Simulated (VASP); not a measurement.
Input of a VASP 6.6.1 run:

INCAR

```
SYSTEM = TiBr3
PREC = Accurate
ENCUT = 520
EDIFF = 1E-6
ISMEAR = 0
SIGMA = 0.05
LREAL = .False.
LASPH = .True.
NELM = 150
ALGO = Normal
ISIF = 2
LWAVE = .False.
LCHARG = .False.
ISPIN = 2
MAGMOM = 1 -1 0 0 0 0 0 0
LORBIT = 11
LMAXMIX = 4
LDAU = .True.
LDAUTYPE = 2
LDAUL = 2 -1
LDAUU = 3 0
LDAUJ = 0 0
LDAUPRINT = 1
GGA = PS
ISYM = 0
```

Contents of KPOINTS:

```
regular mesh
0
Gamma
  4 4 4
  0 0 0
```

Contents of POSCAR:

```
TiBr3                                   
1.0
    6.4793464884      0.0031378056     -0.0363897765
    3.2378255426      5.7106068360     -0.0183256993
    3.1873195496      1.9023918369      6.3726877929
  Ti              Br            
     2     6
Direct
     0.3386642726991256    0.8241085799441670    0.0003243319826004
     0.6617163555950554    0.1767406586126525    0.0011625810371863
     0.0795948845843880    0.9312603721057143    0.7683755607934243
     0.9209002346858756    0.0694983601131350    0.2333429437167790
     0.2750570059180656    0.4214183248143062    0.2385762986927808
     0.7255300372493548    0.5788611554994466    0.7630176278223770
     0.5662702664880781    0.7765779953765496    0.2338956219140473
     0.4341479427800611    0.2243255535340308    0.7675040340408072
```

Potentials or basis: VASP PAW PBE potentials, release 64 (Ti_sv, Br).

Launch:

```console
$ cat potpaw_PBE.64/Ti_sv/POTCAR potpaw_PBE.64/Br/POTCAR > POTCAR
$ mpirun -np 1 vasp_std > vasp.out
```

Predict the site moments.

Ti +0.90, -0.90; Br -0.01, +0.01, -0.00, +0.00 μB.

What does it give for the net moment?

0.00 μB per cell.

What does it give for the largest force?

0.015 eV/Å.

Predict the pressure.

0.0 GPa.

Forces in eV/Å, atoms in the order of the input:
```
Ti  -0.001  0.005  0.006
Ti   0.004 -0.013  0.003
Br  -0.010 -0.007  0.001
Br   0.003  0.003 -0.009
Br  -0.003  0.007 -0.013
Br   0.006  0.009  0.009
Br   0.006 -0.006 -0.008
Br  -0.007  0.002  0.010
```

Caveat: the PAW data sets were made with another functional, which shifts forces and pressure a little. The state reached can hang on the start; a lower one may exist.

Time and hardware: the PBEsol+U single point behind this (8 atoms in its input) needed 22 min of wall time on one MPI rank of Intel Xeon Platinum 8488C (Sapphire Rapids). The host was shared with other jobs.
